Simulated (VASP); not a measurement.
# Gap, carriers and strain in KBr

Wanted: where the band edges of KBr lie, how heavy the carriers are and how strain moves the gap. The start is a computed cell from the Materials Project.

Main program and level: VASP 6.6.1; LDA; plane waves and PAW (K_sv, Br), in the first sound run; inputs show where later runs differ.

### Step 1. The structure

The structure is cubic, space group Pm-3m (No. 221). Conventional cell: a = 4.043 Å, b = 4.043 Å, c = 4.043 Å, α = 90.00°, β = 90.00°, γ = 90.00°. Nearest to K lie 8 Br at 3.50 Å. Nearest to Br lie 8 K at 3.50 Å. Farther neighbours and most contacts between anions are not listed.

### Step 2. Relaxation of the atoms

The cell is kept as given; the atoms are relaxed first, so that no residual force shifts the band edges.

INCAR reads:

```
SYSTEM = KBr
PREC = Accurate
ENCUT = 400
EDIFF = 1E-06
NELM = 100
ISMEAR = 0
SIGMA = 0.02
LREAL = .FALSE.
ALGO = Normal
GGA = CA
NBANDS = 14
LORBIT = 11
LWAVE = .FALSE.
LCHARG = .FALSE.
KPAR = 4
IBRION = 2
NSW = 40
ISIF = 2
EDIFFG = -0.005
```

POSCAR reads:

```
KBr
1.0
    4.0434990000      0.0000000000      0.0000000000
    0.0000000000      4.0434990000      0.0000000000
    0.0000000000      0.0000000000      4.0434990000
K Br
1 1
Direct
    0.0000000000      0.0000000000      0.0000000000
    0.5000000000      0.5000000000      0.5000000000
```

KPOINTS reads:

```
Automatic mesh
0
Gamma
8 8 8
0 0 0
```

The projector-augmented-wave data sets are K_sv and Br (LDA family, release 64).

Command:

```bash
$ mpirun -np 4 vasp_std
```

The log of the run:

```text
[banner, memory and clock lines left out]
running    4 mpi-ranks, on    1 nodes
 distrk:  each k-point on    1 cores,    4 groups
 distr:  one band on    1 cores,    1 groups

 POSCAR found type information on POSCAR K Br
 POSCAR found :  2 types and       2 ions
 LDA part: xc-table for (Slater(with rela. corr.)+CA(PZ))
 , standard interpolation
 POSCAR, INCAR and KPOINTS ok, starting setup
 FFT: planning ... GRIDC
 FFT: planning ... GRID_SOFT
 FFT: planning ... GRID
 WAVECAR not read
 entering main loop
       N       E                     dE             d eps       ncg     rms          rms(c)
DAV:   1     0.837673021102E+02    0.83767E+02   -0.59850E+03   980   0.830E+02
DAV:   2    -0.191520734392E+01   -0.85683E+02   -0.79921E+02  1260   0.230E+02
DAV:   3    -0.672224660875E+01   -0.48070E+01   -0.47837E+01  1364   0.463E+01
DAV:   4    -0.689205133121E+01   -0.16980E+00   -0.16976E+00  1458   0.839E+00
DAV:   5    -0.689353042273E+01   -0.14791E-02   -0.14791E-02  1334   0.839E-01    0.271E+00
DAV:   6    -0.672185813958E+01    0.17167E+00   -0.14158E-01  1196   0.235E+00    0.206E+00
DAV:   7    -0.668672121586E+01    0.35137E-01   -0.63614E-02  1214   0.172E+00    0.104E+00
DAV:   8    -0.668454654621E+01    0.21747E-02   -0.12082E-02  1374   0.806E-01    0.126E-01
DAV:   9    -0.668445813026E+01    0.88416E-04   -0.58487E-04  1358   0.166E-01    0.625E-02
DAV:  10    -0.668448160791E+01   -0.23478E-04   -0.91430E-05  1156   0.834E-02    0.149E-02
DAV:  11    -0.668448032666E+01    0.12813E-05   -0.32556E-06  1322   0.117E-02    0.806E-03
DAV:  12    -0.668447996471E+01    0.36195E-06   -0.23688E-06  1094   0.112E-02
   1 F= -.66844800E+01 E0= -.66844800E+01  d E =-.668448E+01
 curvature:   0.00 expect dE= 0.000E+00 dE for cont linesearch  0.000E+00
 trial: gam= 0.00000 g(F)=  0.000E+00 g(S)=  0.000E+00 ort = 0.000E+00 (trialstep = 0.100E+01)
 search vector abs. value=  0.100E-09
 reached required accuracy - stopping structural energy minimisation
```

The job ended after 5 s (4 MPI ranks of Intel Xeon 6975P-C (Granite Rapids), shared host; peak memory 0.57 GiB; 17 s of CPU time).

Lines that name or quote the potential files are left out of all logs, and their timing lines are given in words.

OUTCAR, selected parts (step 2):

```text
ion  position               nearest neighbor table
   1  0.000  0.000  0.000-
   2  0.500  0.500  0.500-

  LATTYP: Found a simple cubic cell.
 ALAT       =     4.0434990000

 Subroutine GETGRP returns: Found 48 space group operations
 (whereof 48 operations were pure point group operations)

The static configuration has the point symmetry O_h .

 Found     35 irreducible k-points:

   k-points           NKPTS =     35   k-points in BZ     NKDIM =     35   number of bands    NBANDS=     14

   dimension x,y,z NGX =    28 NGY =   28 NGZ =   28
   dimension x,y,z NGXF=    56 NGYF=   56 NGZF=   56

   ENCUT  =  400.0 eV  29.40 Ry    5.42 a.u.   6.59  6.59  6.59*2*pi/ulx,y,z

   NELECT =      16.0000    total number of electrons

 k-points in reciprocal lattice and weights: Automatic mesh
   0.00000000  0.00000000  0.00000000       0.002
   0.12500000  0.00000000  0.00000000       0.012
   0.25000000  0.00000000  0.00000000       0.012
   0.37500000  0.00000000  0.00000000       0.012
   0.50000000  0.00000000  0.00000000       0.006
   0.12500000  0.12500000  0.00000000       0.023
   0.25000000  0.12500000  0.00000000       0.047
   0.37500000  0.12500000  0.00000000       0.047
   0.50000000  0.12500000  0.00000000       0.023
[...]
0.50000000  0.50000000  0.37500000       0.012
   0.50000000  0.50000000  0.50000000       0.002

 average (electrostatic) potential at core
       1 -36.1792       2 -70.3658

 E-fermi :  -0.8321

 k-point     1 :       0.0000    0.0000    0.0000
  band No.  band energies     occupation
    ...
      4     -12.8582      2.00000
      5     -12.8582      2.00000
      6      -1.1963      2.00000
      7      -1.1963      2.00000
      8      -1.1963      2.00000
      9       2.5542      0.00000
     10       4.6529      0.00000
     11       4.6529      0.00000
     12       8.5823      0.00000
     13       8.5823      0.00000
    ...

 k-point     2 :       0.1250    0.0000    0.0000
  band No.  band energies     occupation
    ...
      4     -12.8551      2.00000
      5     -12.8360      2.00000
      6      -1.5531      2.00000
      7      -1.1925      2.00000
      8      -1.1925      2.00000
      9       2.9461      0.00000
     10       4.7724      0.00000
     11       4.9806      0.00000
     12       8.5242      0.00000
     13       8.5242      0.00000
    ...

 k-point     3 :       0.2500    0.0000    0.0000
  band No.  band energies     occupation
    ...
      4     -12.8478      2.00000
      5     -12.7810      2.00000
      6      -2.2246      2.00000
      7      -1.1836      2.00000
      8      -1.1836      2.00000
      9       3.7752      0.00000
     10       5.1186      0.00000
     11       5.7628      0.00000
     12       8.4417      0.00000
     13       8.4417      0.00000
    ...

  Total       -1.0831480     -1.0831480     -1.0831480     -0.0000000     -0.0000000      0.0000000
  in kB      -26.2498211    -26.2498211    -26.2498211     -0.0000000     -0.0000000      0.0000000
  external PRESSURE =     -26.2498211 kB  Pullay stress =       0.0000000 kB

  energy-cutoff  :      400.00
  volume of cell :       66.11
      direct lattice vectors                 reciprocal lattice vectors
     4.043499000  0.000000000  0.000000000     0.247310559  0.000000000  0.000000000
     0.000000000  4.043499000  0.000000000     0.000000000  0.247310559  0.000000000
     0.000000000  0.000000000  4.043499000     0.000000000  0.000000000  0.247310559

 POSITION                                       TOTAL-FORCE (eV/Angst)
 -----------------------------------------------------------------------------------
      0.00000      0.00000      0.00000         0.000000      0.000000      0.000000
      2.02175      2.02175      2.02175         0.000000      0.000000      0.000000
 -----------------------------------------------------------------------------------
    total drift:                               -0.000000      0.000000      0.000000

  FREE ENERGIE OF THE ION-ELECTRON SYSTEM (eV)
  ---------------------------------------------------
  free  energy   TOTEN  =        -6.6844799647 eV

  energy  without entropy=       -6.6844799647  energy(sigma->0) =       -6.68447996

 reached required accuracy - stopping structural energy minimisation

 total charge
# of ion       s       p       d       tot
------------------------------------------
    1        1.953   5.553   0.021   7.527
    2        1.603   3.258   0.002   4.862
--------------------------------------------------
tot          3.556   8.810   0.023  12.389

[... 3 further parts left out ...]
```

CONTCAR:

```
KBr
   1.00000000000000
     4.0434989999999997    0.0000000000000000    0.0000000000000000
     0.0000000000000000    4.0434989999999997    0.0000000000000000
     0.0000000000000000    0.0000000000000000    4.0434989999999997
  K               Br
     1     1
Direct
     0.0000000000000000    0.0000000000000000    0.0000000000000000
     0.5000000000000000    0.5000000000000000    0.5000000000000000
```

The gap is read on the k-mesh alone, so it is an upper bound where the band edges lie off the mesh. The run keeps the 48 symmetry operations of its start, so it cannot find a distortion of lower symmetry.

The forces vanish from the start, and no atom moves.

This step gave:

```yaml
scf_cycles: 12
electrons: 16
bands: 14
irreducible_k_points: 35
symmetry_operations: 48
free_energy_toten: -6.684 eV
fermi_energy: -0.8321 eV
pressure: -2.625 GPa
metallic: no
valence_top_at_k: 0.5, 0.5, 0
conduction_bottom_at_k: 0, 0, 0
least_direct_gap_at_k: 0, 0, 0
gap_on_the_k_mesh: 3.481 eV
least_direct_gap_on_the_k_mesh: 3.750 eV
```

### Step 3. Bands on a dense mesh

A dense even mesh and a path are solved together, since either alone can miss a band edge.

Edit INCAR of step 2 so:

```diff
@@ -10,3 +10,3 @@
 GGA = CA
-NBANDS = 14
+NBANDS = 20
 LORBIT = 11
@@ -15,5 +15,2 @@
 KPAR = 4
-IBRION = 2
-NSW = 40
 ISIF = 2
-EDIFFG = -0.005
```

POSCAR is that of step 2.

KPOINTS reads:

```
Automatic mesh
0
Gamma
10 10 10
0 0 0
```

KPOINTS_OPT reads:

```
Line mode
24
Line-mode
Reciprocal
  0.00000000   0.00000000   0.00000000 GAMMA
  0.00000000   0.50000000   0.00000000 X

  0.00000000   0.50000000   0.00000000 X
  0.50000000   0.50000000   0.00000000 M

  0.50000000   0.50000000   0.00000000 M
  0.00000000   0.00000000   0.00000000 GAMMA

  0.00000000   0.00000000   0.00000000 GAMMA
  0.50000000   0.50000000   0.50000000 R

  0.50000000   0.50000000   0.50000000 R
  0.00000000   0.50000000   0.00000000 X

  0.50000000   0.50000000   0.00000000 M
  0.50000000   0.50000000   0.50000000 R
```

Command:

```bash
$ mpirun -np 4 vasp_std
```

The log of the run:

```text
[... set-up lines as in an earlier step ...]
 entering main loop
       N       E                     dE             d eps       ncg     rms          rms(c)
DAV:   1     0.866998319709E+02    0.86700E+02   -0.56297E+03  2240   0.576E+02
DAV:   2    -0.215938974877E+01   -0.88859E+02   -0.83042E+02  2832   0.181E+02
DAV:   3    -0.674018527097E+01   -0.45808E+01   -0.45491E+01  2876   0.337E+01
DAV:   4    -0.689219321050E+01   -0.15201E+00   -0.15186E+00  3288   0.555E+00
DAV:   5    -0.689355830495E+01   -0.13651E-02   -0.13651E-02  2880   0.570E-01    0.271E+00
DAV:   6    -0.672193597686E+01    0.17162E+00   -0.93369E-02  2632   0.164E+00    0.209E+00
DAV:   7    -0.668697303300E+01    0.34963E-01   -0.43560E-02  2920   0.121E+00    0.103E+00
DAV:   8    -0.668456372065E+01    0.24093E-02   -0.89045E-03  2928   0.535E-01    0.110E-01
DAV:   9    -0.668446856058E+01    0.95160E-04   -0.34990E-04  3012   0.121E-01    0.665E-02
DAV:  10    -0.668448797999E+01   -0.19419E-04   -0.72507E-05  2640   0.575E-02    0.901E-03
DAV:  11    -0.668448794508E+01    0.34904E-07   -0.33785E-06  2912   0.943E-03
   1 F= -.66844879E+01 E0= -.66844879E+01  d E =-.227062E-12
 Start KPOINTS_OPT (optional k-point list driver)
k-point batch [1-56\144]
       N       E                     dE             ncg
DAV:   1    -0.435266505985E+04   -0.21675E+05     2240
DAV:   2    -0.942768035008E+04   -0.50750E+04     2860
DAV:   3    -0.968784249680E+04   -0.26016E+03     2956
DAV:   4    -0.969673336627E+04   -0.88909E+01     3284
DAV:   5    -0.969680104851E+04   -0.67682E-01     2852
DAV:   6    -0.969680265564E+04   -0.16071E-02     3288
DAV:   7    -0.969680266324E+04   -0.76023E-05     2800
DAV:   8    -0.969680266335E+04   -0.11346E-06     1812
[...]
k-point batch [113-144\144]
       N       E                     dE             ncg
DAV:   1     0.925105566577E+04   -0.17467E+05     1280
DAV:   2     0.666630993078E+04   -0.25847E+04     1728
DAV:   3     0.653692947697E+04   -0.12938E+03     1632
DAV:   4     0.653284122340E+04   -0.40883E+01     1940
DAV:   5     0.653280894184E+04   -0.32282E-01     1600
DAV:   6     0.653280847825E+04   -0.46359E-03     1924
DAV:   7     0.653280847644E+04   -0.18097E-05     1472
DAV:   8     0.653280847639E+04   -0.48892E-07     1108
```

Elapsed: 20 s, on 4 MPI ranks; peak memory 0.75 GiB; 77 s of CPU time.

From OUTCAR (step 3):

```text
The static configuration has the point symmetry O_h .

 Found     56 irreducible k-points:

   k-points           NKPTS =     56   k-points in BZ     NKDIM =     56   number of bands    NBANDS=     20

   NELECT =      16.0000    total number of electrons

 E-fermi :  -0.8402

 k-point     1 :       0.0000    0.0000    0.0000
  band No.  band energies     occupation
    ...
      4     -12.8573      2.00000
      5     -12.8573      2.00000
      6      -1.1960      2.00000
      7      -1.1960      2.00000
      8      -1.1960      2.00000
      9       2.5541      0.00000
     10       4.6529      0.00000
     11       4.6529      0.00000
     12       8.5827      0.00000
     13       8.5827      0.00000
    ...

 k-point     2 :       0.1000    0.0000    0.0000
  band No.  band energies     occupation
    ...
      4     -12.8553      2.00000
      5     -12.8429      2.00000
      6      -1.4362      2.00000
      7      -1.1934      2.00000
      8      -1.1934      2.00000
      9       2.8160      0.00000
     10       4.7296      0.00000
     11       4.8661      0.00000
     12       8.5433      0.00000
     13       8.5433      0.00000
    ...

  Total       -1.0938395     -1.0938395     -1.0938395      0.0000000     -0.0000000     -0.0000000
  in kB      -26.5089270    -26.5089270    -26.5089270      0.0000000     -0.0000000     -0.0000000
  external PRESSURE =     -26.5089270 kB  Pullay stress =       0.0000000 kB

  FREE ENERGIE OF THE ION-ELECTRON SYSTEM (eV)
  ---------------------------------------------------
  free  energy   TOTEN  =        -6.6844879451 eV

  energy  without entropy=       -6.6844879451  energy(sigma->0) =       -6.68448795

[... 8 parts as in an earlier step ...]

[... 6 further parts left out ...]
```

This step gave:

```
SCF cycles                        : 11
bands                             : 20
irreducible k-points              : 56
Fermi energy                      : -0.8402 eV
pressure                          : -2.651 GPa
least gap on mesh and path        : 3.481 eV
least direct gap on mesh and path : 3.750 eV
```

The electronic bands at the labelled points (eV, zero at the valence-band top; v1 is the highest filled band, c1 the lowest empty one):

```
          point     v3     v2     v1    c1    c2    c3    c4
              Γ  -0.27  -0.27  -0.27  3.48  5.58  5.58  9.51
0.48 of the way  -1.24  -0.26  -0.26  4.62  6.01  6.62  9.37
              X  -2.02  -0.24  -0.24  6.15  6.89  7.35  8.71
0.52 of the way  -1.72  -0.94  -0.12  5.80  6.38  8.08  8.44
              M  -1.42  -1.42   0.00  4.90  6.23  7.85  7.85
0.48 of the way  -1.29  -0.98  -0.18  5.52  6.31  7.52  8.50
              Γ  -0.27  -0.27  -0.27  3.48  5.58  5.58  9.51
0.52 of the way  -1.11  -0.97  -0.97  6.44  7.15  7.15  7.68
              R  -1.46  -1.46  -1.46  7.10  7.10  7.10  9.19
0.52 of the way  -1.61  -0.88  -0.77  6.31  6.86  7.28  8.21
              X  -2.02  -0.24  -0.24  6.15  6.89  7.35  8.71
      jump to M  -1.42  -1.42   0.00  4.90  6.23  7.85  7.85
0.52 of the way  -1.44  -1.44  -0.87  5.84  7.40  7.40  7.87
              R  -1.46  -1.46  -1.46  7.10  7.10  7.10  9.19
```

Of the projections kept (K, Br), the largest for each band there; the rest of the weight can lie on other orbitals:

```
point       v3       v2       v1       c1      c2       c3       c4
    Γ  Br 0.99  Br 0.99  Br 0.99  Br 0.53  K 0.85   K 0.85   K 0.94
    X  Br 0.96  Br 0.99  Br 0.99   K 0.51  K 1.00  Br 0.58  Br 1.00
    M  Br 0.95  Br 0.95  Br 1.00   K 0.81  K 0.73   K 0.88   K 0.88
    Γ  Br 0.99  Br 0.99  Br 0.99  Br 0.53  K 0.85   K 0.85   K 0.94
    R  Br 0.98  Br 0.98  Br 0.98   K 0.65  K 0.65   K 0.65   K 0.73
    X  Br 0.96  Br 0.99  Br 0.99   K 0.51  K 1.00  Br 0.58  Br 1.00
```

The electronic bands as a text plot (rows in eV, shown from -2.0 to 9.5 only):

```
    9.2 | +++++++++ + +  +  + ++++ ++++    +++++++++++++++    +++
    8.8 |      +++++ +    +++++       +++++ +    +++++++++     +
    8.3 |           ++   ++++              +       +++        +
    7.8 |          +  ++++  +           +++               ++ +
    7.3 |     +++++          +          +++++++++++++   ++  +++++
    6.8 |   ++ ++++                   ++    ++++++++++++++ +   ++
    6.4 |  + ++ ++++++++++++++++     +  ++++      ++++ ++++   +
    5.9 | +++  +   ++          +++ ++                        +
    5.4 |+    +      +    ++++   ++   ++                    +
    4.9 |    +        ++++    +                           ++
    4.4 |   +                  +     +
    4.0 | ++                    +   +
    3.5 |+                       +++
    3.0 |
    2.5 |
    2.1 |
    1.6 |
    1.1 |
    0.6 |
    0.1 |           *******                               *
   -0.3 |***********       ***********                **** **
   -0.8 |  *       **       ****     *****         ***       *
   -1.3 |   *        *********          ************      *******
   -1.8 |    *********                              ******
         Γ      X      M          Γ            R        X|M     R
```

At this level the gap is 3.48 eV. At -2.7 GPa the cell is away from the equilibrium volume of this level: left free, it would shrink.

(Continued in part 2 of 7.)

[Lines on the potential files, build, host, timing and source positions are cut from VASP's logs without a mark.]

[Logs are printed without paths, hosts, clocks, repeated set-up lines and the standing remarks that a program may print on its own settings, such as how far it seeks lower states.]

[Hosts, paths, dates, database ids (printed as entryN), source tags and the programs' standing remarks are cut or masked in the printed files.]

[In band tables of VASP the shares of atoms and orbitals are scaled to a sum of 1 inside the atoms' spheres.]
